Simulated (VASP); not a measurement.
Here is a VASP 6.6.1 calculation.

Contents of INCAR:

```
PREC = Accurate
ENCUT = 520
EDIFF = 1E-7
ISMEAR = -1
SIGMA = 0.05
LREAL = False
LASPH = True
NELM = 80
ALGO = Normal
ISIF = 2
LWAVE = False
LCHARG = False
GGA = RE
IVDW = 12
NBANDS = 26
```

KPOINTS

```
Automatic mesh
0
Gamma
  10 10 5
```

The input POSCAR:

```
GaN
1.0
    3.1924848586      0.0000000000      0.0000000000
   -1.5962424293      2.7647729887      0.0000000000
    0.0000000000      0.0000000000      5.2033645645
Ga N
2 2
Direct
    0.6666666667      0.3333333333      0.4992436310
    0.3333333333      0.6666666667     -0.0007563690
    0.6666666667      0.3333333333      0.8757563690
    0.3333333333      0.6666666667      0.3757563690
```

Potentials or basis: VASP PAW PBE potentials, release 64 (Ga_d, N).

Command:

```console
$ cat potpaw_PBE.64/Ga_d/POTCAR potpaw_PBE.64/N/POTCAR > POTCAR
$ mpirun -np 1 vasp_std > vasp.out
```

(1) Estimate the dispersion energy per atom.

(2) Estimate the band gap on the k mesh.

(3) What does it give for the pressure?

Answers

(1) -0.488 eV.

(2) 1.92 eV, direct.

(3) -0.2 GPa.

Caveat: the PAW data sets were made with another functional, which shifts forces and pressure a little.

**Experimental background.**

“Studying electronic properties in GaN without electrical contacts using γ-γ vs e−-γ Perturbed Angular Correlations”, 2019, pmc:6823545 quotes, for a bulk crystal of GaN: band gap 3.503 ± 0.005 eV (direct).

Measured gap of GaN: 3.503 eV (direct; quoted in “Studying electronic properties in GaN without electrical contacts using γ-γ vs e−-γ Perturbed Angular Correlations”, 2019, pmc:6823545). This calculation gives 1.92 eV (-1.59 eV). Spin-orbit coupling on Ga is left out. The value is that of revPBE+D3(BJ), without temperature or zero-point motion. Semilocal functionals fall short of measured gaps as a rule.

The revPBE+D3(BJ) single point behind this (4 atoms in its input) took 98 s on one MPI rank of Intel Xeon 8259CL. The host was shared, so the time is rough.
